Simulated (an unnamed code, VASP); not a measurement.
# Cross-check of BaBrF between VASP and the unnamed code, part 2 of 2

One calculation is typed for both programs; each brings its own data sets and cutoff. How far apart do they land?

VASP 6.6.1 and the unnamed code.

So far: Set-up; VASP: band structure, HSE06.

### 3. The unnamed code: band structure, HSE06

Level of this step: the unnamed code beside VASP: Kohn-Sham DFT, plane waves, HSE06 (unnamed code).

The unnamed code runs on its default PAW (the set named soft_2) files.

The same cell, functional, mesh and smearing now go to the unnamed code, which takes its cutoff from its data sets.

File input.yaml:

```yaml
crystal:
  lattice:
    - [4.508, 0.0, 0.0]
    - [0.0, 4.508, 0.0]
    - [0.0, 0.0, 7.441]
  atoms:
    - { symbol: Ba, position: [0.0, 0.5, 0.8089] }
    - { symbol: Ba, position: [0.5, 0.0, 0.1911] }
    - { symbol: Br, position: [0.0, 0.5, 0.3503] }
    - { symbol: Br, position: [0.5, 0.0, 0.6497] }
    - { symbol: F, position: [0.5, 0.5, 0.0] }
    - { symbol: F, position: [0.0, 0.0, 0.0] }
hamiltonian:
  xc: { exchange: pbe, correlation: pbe, exx: { coeff: 0.25, omega: 0.2 } }
  pseudopotentials: { kind: paw }
kpoints:
  mp_grid: { grid: [3, 3, 2] }
  band_path:
    path:
      - [0.0, 0.0, 0.0]
      - [0.0, 0.42857, 0.0]
      - [0.28571, 0.5, 0.0]
      - [0.28571, 0.28571, 0.0]
      - [0.0, 0.0, 0.07143]
      - [0.0, 0.0, 0.5]
      - [0.0, 0.42857, 0.5]
      - [0.35714, 0.5, 0.5]
      - [0.28571, 0.28571, 0.5]
      - [0.0, 0.5, 0.14286]
      - [0.5, 0.5, 0.0]
      - [0.5, 0.5, 0.5]
    npoints: 1
scf:
  occupations: { method: gaussian, width: 0.03 }
  n_extra_bands: 9
output:
  forces: true
  stress: true
  eigenvalues: true
```

Command:

```
$ dft run input.yaml --threads 4 --pin off --max-ram 9216MiB --backend cpu --events-out ev --progress --plain --runs-dir out
```

Numbers of over 12 decimals in the logs are rounded to 6 here.

Output:

```text
Warning: output.stress: scf.convergence.dr2_threshold = 1e-7 eV (the SCF's general default) is looser than the 6e-10 eV advised for a printed stress (1e-10 eV for each atom of the cell: 6). What an SCF threshold leaves in a stress goes as its square root, and in the free energy as the threshold itself, and one threshold admits the most on a small cell: [figures from the program's tests cut] Set scf.convergence.dr2_threshold to 6e-10 eV or tighter. The threshold is an SCF's pass mark: one that does not reach it within its budget of iterations ends unconverged, or closes short of it on a stop that the run arms, and scf.convergence.dr2_threshold's page says what that costs each kind of run
Warning: output.stress: scf.exx.energy_threshold = 1e-6 eV is looser than the 6e-8 eV advised for a stress under a hybrid functional (1e-8 eV for each atom of the cell: 6). Every SCF of the exchange loop can meet its threshold on dr2 while the loop round them stops early: no threshold on dr2 bounds what that leaves in the stress. Set scf.exx.energy_threshold to 6e-8 eV or tighter. The threshold is the loop's pass mark: a loop that does not reach it within its budget of cycles ends unconverged, and scf.exx.energy_threshold's page has the law
scf.n_extra_bands = 9 over 24 filled bands (N_el = 48.0): the run solves 33 bands
Engine: dft, aarch64-unknown-linux-gnu
Pseudopotentials: kind: paw
Pseudopotential: Ba, paw, valence charge 10, recommended cutoff 420 eV (normal), Ba.paw
Pseudopotential: Br, paw, valence charge 7, recommended cutoff 420 eV (normal), Br.paw
Pseudopotential: F, paw, valence charge 7, recommended cutoff 420 eV (normal), F.paw
Functional definition: unnamed
  parameter a_1 = 0.25
  parameter omega_1 = 0.2/angstrom
  exchange = pbe_x + (-a_1)*pbe_x_sr(omega_1) + a_1*exact_x_sr(omega_1)
  correlation = pbe_c
Crystal: 6 atoms, lattice volume = 151.216 Å³
Basis set: ecut = 420 eV, 2977 PW (Γ), exchange–correlation on 64×64×100 points (8 copies of the dense FFT grid, shifted against one another)
Bands: 33, of which v1, the nominal top of the filled ones, is band 24 counted from 1 (23 counted from 0)
Symmetry: 16 space group operations
Space group: P4/nmm (ITA 129), of the structure as read, at distance tolerance 5.3e-5 Å
k-points: 6 of 18
Non-local potential: Ba, projectors of the file, l = 0: 3, l = 1: 2, l = 2: 2, l = 3: 2
Non-local potential: Br, projectors of the file, l = 0: 2, l = 1: 2, l = 2: 2
Non-local potential: F, projectors of the file, l = 0: 2, l = 1: 2, l = 2: 1
PAW form: soft (Blöchl's): semilocal exchange-correlation on the pseudo side does not see the compensation charge
PAW frozen core: Ba, regenerated for the run's functional, and the local potential with it (the file was generated under x = pbe(κ = 0.804, μ = 0.219515), c = pbe(β = 0.066725))
PAW frozen core: Br, regenerated for the run's functional, and the local potential with it (the file was generated under x = pbe(κ = 0.804, μ = 0.219515), c = pbe(β = 0.066725))
PAW frozen core: F, regenerated for the run's functional, and the local potential with it (the file was generated under x = pbe(κ = 0.804, μ = 0.219515), c = pbe(β = 0.066725))
PAW one-centre angular grid: Ba, 194 points (default); XC on 64 Gauss nodes
PAW one-centre angular grid: Br, 110 points (default); XC on 64 Gauss nodes
PAW one-centre angular grid: F, 110 points (default); XC on 64 Gauss nodes
Initial density: superposition of atomic densities (neutral atoms: chi_scale 0, normalization atom), corrected by the library's trained network
Initial wavefunctions: pseudopotential atomic-orbital guess
Functional: x = pbe(κ = 0.804, μ = 0.219515), c = pbe(β = 0.066725), warm-up for x = pbe(κ = 0.804, μ = 0.219515) + 0.25 (exact − pbe) at short range (hse, ω = 0.2 Å⁻¹), c = pbe(β = 0.066725)
SCF iter   1: F=—  HF=-19095.312122 eV  |F-HF|=—  |Δ(HF+E_count)|=         —  Δρ=1.12e-3  dr2=1.92e-3  ethr=1.77e-3  ⟨swp⟩=2.7  Hψ=1617  notcnv=0
preconditioner: auto → none  [insulator: Δε(μ)=4.829 eV  Ē_g=12.387 eV  σ=0.030 eV  W_gap=1.00  n_scr=36 (ndim 8)  ℏωp=19.1 eV  f_vac=0.003  D(μ)=0.00/eV (n_scr^D=0)]
iter 2 solved again at ethr=3.16e-7 eV; its pass at ethr=4.00e-6 eV (dr2=1.52e-4 eV) is discarded
SCF iter   2: F=-19095.312953 eV  HF=-19095.312674 eV  |F-HF|=2.79e-4  |Δ(HF+E_count)|=   5.52e-4  Δρ=3.71e-4  dr2=1.51e-4  ethr=3.16e-7  ⟨swp⟩=3.8  Hψ=1027  notcnv=0  defer=2
SCF 1 stopped early in 2 iterations: F = -19095.312953 eV  dr2 = 1.51e-4
  greatest PAW one-centre occupation: 0.955 electrons in one spin orbital (limit 2), on the Ba atom at site 1 (counted from 0), in its partial waves of l = 0
Initial density: handed on by an earlier stage of this run
Initial wavefunctions: those handed on with the density
Functional: x = pbe(κ = 0.804, μ = 0.219515) + 0.25 (exact − pbe) at short range (hse, ω = 0.2 Å⁻¹), c = pbe(β = 0.066725)
Exchange kernel: α = 0.2500, screened, ω = 0.2000 Å⁻¹, Wigner–Seitz truncation, v(0) = 1088.9996 eV·Å³, q-mesh 3×3×2, nearest image of the exchange supercell L = 13.52 Å, pair-density grid 24×24×36, without the augmentation charges, whose exchange is taken in its separable form by FFT convolution over the k-point mesh (sized by the pseudopotential files, 30×30×50 at the most), smooth part of the exact exchange by density-matrix convolution
Frozen-core exchange: fock
SCF iter   1: F=—  HF=-19108.899531 eV  |F-HF|=—  |Δ(HF+E_count)|=         —  Δρ=6.15e-3  dr2=7.43e-2  ethr=3.14e-6  ⟨swp⟩=11.3  Hψ=1183  notcnv=0
preconditioner: auto → none  [insulator: Δε(μ)=6.124 eV  Ē_g=14.345 eV  σ=0.030 eV  W_gap=1.00  n_scr=36 (ndim 8)  ℏωp=19.1 eV  f_vac=0.003  D(μ)=0.00/eV (n_scr^D=0)]
SCF iter   2: F=—  HF=-19108.878219 eV  |F-HF|=—  |Δ(HF+E_count)|=   2.13e-2  Δρ=4.57e-3  dr2=1.26e-2  ethr=3.14e-6  ⟨swp⟩=5.5  Hψ=777  notcnv=0
SCF iter   3: F=—  HF=-19108.885630 eV  |F-HF|=—  |Δ(HF+E_count)|=   7.41e-3  Δρ=1.57e-3  dr2=2.65e-3  ethr=3.14e-6  ⟨swp⟩=5.0  Hψ=681  notcnv=0
SCF iter   4: F=—  HF=-19108.884774 eV  |F-HF|=—  |Δ(HF+E_count)|=   8.56e-4  Δρ=6.46e-4  dr2=5.12e-4  ethr=3.14e-6  ⟨swp⟩=2.7  Hψ=347  notcnv=0
SCF iter   5: F=—  HF=-19108.884669 eV  |F-HF|=—  |Δ(HF+E_count)|=   1.04e-4  Δρ=1.07e-4  dr2=7.32e-5  ethr=8.33e-7  ⟨swp⟩=4.0  Hψ=414  notcnv=0
SCF iter   6: F=—  HF=-19108.885366 eV  |F-HF|=—  |Δ(HF+E_count)|=   6.97e-4  Δρ=4.78e-4  dr2=2.28e-4  ethr=2.44e-8  ⟨swp⟩=5.8  Hψ=757  notcnv=0
SCF iter   7: F=-19108.885292 eV  HF=-19108.885295 eV  |F-HF|=3.04e-6  |Δ(HF+E_count)|=   7.15e-5  Δρ=4.00e-5  dr2=3.22e-6  ethr=2.44e-8  ⟨swp⟩=5.0  Hψ=541  notcnv=0
SCF 2 stopped early in 7 iterations: F = -19108.885292 eV  dr2 = 3.22e-6
  Residual-converged pass: ⟨swp⟩=4.3  Hψ=596  notcnv=0  max |occ|·‖R‖ = 5.9e-6 eV (tolerance 6.7e-6 eV)  dr2=3.23e-6  dr2_onsite=1.39e-7  max |Δocc| = 0.0e0
hybrid outer 1: dexx = +1.317e-2 eV, tail = 3.71e-5 eV
Exchange kernel: α = 0.2500, screened, ω = 0.2000 Å⁻¹, Wigner–Seitz truncation, v(0) = 1088.9996 eV·Å³, q-mesh 3×3×2, nearest image of the exchange supercell L = 13.52 Å, pair-density grid 24×24×36, without the augmentation charges, whose exchange is taken in its separable form by FFT convolution over the k-point mesh (sized by the pseudopotential files, 30×30×50 at the most), smooth part of the exact exchange by density-matrix convolution
Frozen-core exchange: fock
SCF iter   1: F=—  HF=-19108.885769 eV  |F-HF|=—  |Δ(HF+E_count)|=         —  Δρ=5.74e-5  dr2=3.92e-6  ethr=3.87e-7  ⟨swp⟩=7.3  Hψ=557  notcnv=0
preconditioner: auto → none  [insulator: Δε(μ)=6.087 eV  Ē_g=14.274 eV  σ=0.030 eV  W_gap=1.00  n_scr=36 (ndim 8)  ℏωp=19.1 eV  f_vac=0.005  D(μ)=0.00/eV (n_scr^D=0)]
SCF iter   2: F=—  HF=-19108.885768 eV  |F-HF|=—  |Δ(HF+E_count)|=   4.68e-7  Δρ=1.86e-5  dr2=3.08e-7  ethr=7.59e-9  ⟨swp⟩=4.5  Hψ=469  notcnv=0
SCF iter   3: F=—  HF=-19108.885768 eV  |F-HF|=—  |Δ(HF+E_count)|=   1.97e-7  Δρ=5.26e-6  dr2=3.79e-8  ethr=5.89e-10  ⟨swp⟩=5.0  Hψ=556  notcnv=0  defer=1
SCF iter   4: F=—  HF=-19108.885768 eV  |F-HF|=—  |Δ(HF+E_count)|=   3.89e-9  Δρ=3.95e-6  dr2=2.10e-8  ethr=6.87e-11  ⟨swp⟩=5.0  Hψ=502  notcnv=0
SCF iter   5: F=—  HF=-19108.885768 eV  |F-HF|=—  |Δ(HF+E_count)|=   5.23e-9  Δρ=9.58e-7  dr2=2.19e-9  ethr=3.36e-11  ⟨swp⟩=3.3  Hψ=410  notcnv=0
SCF iter   6: F=-19108.885768 eV  HF=-19108.885768 eV  |F-HF|=4.14e-9  |Δ(HF+E_count)|=   1.43e-8  Δρ=2.15e-6  dr2=4.39e-9  ethr=2.07e-12  ⟨swp⟩=5.3  Hψ=657  notcnv=0  defer=1
SCF 3 converged in 6 iterations: F = -19108.885768 eV  dr2 = 4.39e-9
  Residual-converged pass: ⟨swp⟩=3.2  Hψ=378  notcnv=0  max |occ|·‖R‖ = 7.1e-7 eV (tolerance 7.7e-7 eV)  dr2=4.38e-9  dr2_onsite=3.29e-10  max |Δocc| = 0.0e0
hybrid outer 2: dexx = +4.385e-7 eV, tail = 1.89e-8 eV, Δε = 1.99e-3 eV (about 5.13e-5 eV left of the loop's levels), ΔF = 1.31e-3 eV/Å (tail 4.39e-4)
NSCF: frozen V_eff on 12 k-points
hybrid SCF converged: 2 outer / 13 inner (+2 warm-up), last move |dexx| = 4.39e-7 eV, tail = 1.89e-8 eV
Stability not checked: this state was not tested for a lower state beside it, because the functional holds exact exchange (a hybrid, or Hartree-Fock), whose exchange loop this test does not read (fock_operator; see scf.lower_state_search)
Free energy (F): -19108.885769 eV
Frozen-core exchange: fock
Harris-Foulkes:  -19108.885769 eV  (|F-HF|=4.14e-9)
Internal energy: -19108.885769 eV  (E = F + TS)
E sigma→0 (E₀):  -19108.885769 eV
Fermi energy:    7.051665 eV
--- Per-component energies (eV) ---
  E_band       = -238.561153
  E_kinetic    = 1024.267133
  E_local      = -2541.624709  (includes V_loc(G=0)·N_el)
  E_nonlocal   = 396.893218
  E_hartree    = 939.446605
  E_xc         = -817.270280
  E_vxc        = -550.619077  (∫ρ·V_xc dr)
  E_exx        = -118.962766  (= α·E_x^exact, valence–valence)
  E_paw        = -15452.418128  (= ΣΔE_a)
  E_vpaw       = -208.452482  (= ΣTr[D̂ρ^β])
  E_aug_tail   = 0.004109  (compensation charges beyond the density's cutoff)
  E_ewald      = -2538.137498
  E_core_change = -1.083452  (= ΣΔE_core)
  E_smearing   = -0.000000  (= −TS)
  E_closure    = -0.000000  (closes the sum)
  Σ components = -19108.885769   (vs F -19108.885769, Δ=0.00e0)
--- Forces (eV/Å), atoms counted from 1 ---
  atom   1  Ba    -0.00000000     0.00000000    -0.00399431
  atom   2  Ba     0.00000000     0.00000000     0.00399431
  atom   3  Br    -0.00000000     0.00000000     0.02322509
  atom   4  Br     0.00000000     0.00000000    -0.02322509
  atom   5  F     -0.00000000     0.00000000     0.00000000
  atom   6  F      0.00000000     0.00000000    -0.00000000
  max |Σ_I F_I| component: 0.00e0 eV/Å
--- Stress (GPa, compression-positive) ---
        0.697545       0.000000       0.000000
        0.000000       0.697545       0.000000
        0.000000       0.000000       0.878102
  P = ⅓ Tr σ = 0.7577 GPa (7.577 kbar)
--- Band table (eV; the first three rows and the last of 6) ---
  k-point 0: bands = [... 20 lower, 3.1617, 3.9290, 4.0081, 4.0081, 10.0951, 10.7334, 11.4521, 11.7624, ... 5 higher]
  k-point 1: bands = [... 20 lower, 3.2428, 3.4533, 3.9540, 3.9540, 10.7753, 10.7998, 11.6835, 12.0425, ... 5 higher]
  k-point 2: bands = [... 20 lower, 3.1578, 3.4813, 3.5727, 3.8347, 11.4017, 11.4801, 11.6166, 11.9127, ... 5 higher]
  k-point 5: bands = [... 20 lower, 3.2060, 3.3658, 3.5969, 3.7450, 11.9721, 12.0534, 12.6597, 12.9113, ... 5 higher]
```

Elapsed: 55 s, on 4 threads of Arm Neoverse V1, shared host; peak memory 1.2 GiB.

In the SCF lines HF is the Harris–Foulkes energy and dr2 the Hartree energy of the density residual, in eV; the loop may stop once dr2 is under the threshold and the program's other checks hold. Hψ counts applications of the Hamiltonian.

### 4. Differences

Known differences besides the PAW data sets themselves: exact exchange at q = 0 is treated differently, which shows on coarse meshes; VASP keeps PBE cores, the unnamed code makes them for the functional; the cutoff is 420 eV in the unnamed code and 460 eV in VASP; VASP takes a coarser grid for exact exchange (PRECFOCK = Fast). Total energies have different zeros and are not compared.

The two programs side by side:

```csv
quantity,unnamed code,VASP,difference
gap over the path points (eV),6.087,6.108,-0.021
```

Forces (eV/Å; atoms numbered as in POSCAR):

```
atom       unnamed x, y, z          VASP x, y, z
 Ba1  0.000, 0.000, -0.004  0.000, 0.000, -0.106
 Ba2   0.000, 0.000, 0.004   0.000, 0.000, 0.106
 Br3   0.000, 0.000, 0.023   0.000, 0.000, 0.034
 Br4  0.000, 0.000, -0.023  0.000, 0.000, -0.034
  F5   0.000, 0.000, 0.000   0.000, 0.000, 0.000
  F6   0.000, 0.000, 0.000   0.000, 0.000, 0.000
```

Levels at points of the path, from each program's valence-band top (eV; 4 filled, then empty):

```
k (reciprocal lattice)                                 unnamed                                    VASP
     0.000 0.000 0.000    -0.85 -0.08 0.00 0.00 6.09 6.72 7.44    -0.85 -0.08 0.00 0.00 6.11 6.70 7.42
     0.000 0.429 0.000  -0.79 -0.60 -0.43 -0.26 7.24 7.27 7.68  -0.79 -0.60 -0.43 -0.25 7.23 7.26 7.67
     0.286 0.500 0.000  -0.60 -0.60 -0.33 -0.33 7.53 7.53 7.83  -0.60 -0.60 -0.33 -0.33 7.51 7.51 7.83
     0.286 0.286 0.000  -0.75 -0.57 -0.30 -0.20 7.45 7.58 7.65  -0.75 -0.57 -0.29 -0.20 7.43 7.56 7.63
     0.000 0.000 0.071    -0.84 -0.10 0.00 0.00 6.10 6.76 7.49    -0.84 -0.10 0.00 0.00 6.12 6.74 7.46
     0.000 0.000 0.500  -0.77 -0.56 -0.05 -0.05 6.77 6.79 7.67  -0.77 -0.56 -0.05 -0.05 6.78 6.88 7.67
     0.000 0.429 0.500  -0.73 -0.60 -0.36 -0.26 7.41 7.49 8.47  -0.73 -0.60 -0.35 -0.25 7.41 7.48 8.48
     0.357 0.500 0.500  -0.67 -0.67 -0.37 -0.37 8.08 8.08 8.73  -0.67 -0.67 -0.37 -0.37 8.07 8.07 8.74
     0.286 0.286 0.500  -0.95 -0.58 -0.34 -0.23 7.96 8.00 8.69  -0.96 -0.58 -0.34 -0.24 7.95 7.98 8.77
     0.000 0.500 0.143  -0.70 -0.70 -0.34 -0.34 7.25 7.25 7.89  -0.70 -0.70 -0.33 -0.33 7.23 7.23 7.89
```

The forces differ by 34 meV/Å r.m.s., which is 92.3 % of the r.m.s. force of 0.04 eV/Å (both taken over all components). Among the levels compared (up to four filled and three empty ones at each point), filled levels agree within 10 meV and empty ones within 83 meV.

### 5. What moves the difference

The difference is large enough to ask for its cause, so further runs change the set-up of one program at a time, as the table lists.

| run | r.m.s. force difference (meV/Å) |
| --- | --- |
| as above | 34 |
| cores kept as stored, as VASP does | 33 |

### 6. Summary of results

| Item | Value |
| --- | --- |
| r.m.s. force difference (band structure, HSE06) | 34 meV/Å |

The r.m.s. force difference is 34 meV/Å (band structure, HSE06), beyond the 12 meV/Å picked in this series as the mark of a large difference. For band structure, HSE06: no further run halves the r.m.s. force difference; only the unnamed code's side was varied. 2 further runs on this material are not shown. Differences of this kind measure data sets and numerical settings, not the functional's error against experiment.

[Lines on the potential files, build, host, timing and source positions are cut from VASP's logs without a mark.]

[Logs are printed without paths, hosts, clocks, repeated set-up lines and the standing remarks that a program may print on its own settings, such as how far it seeks lower states.]

[Hosts, paths, dates, database ids (printed as entryN), source tags and the programs' standing remarks are cut or masked in the printed files.]
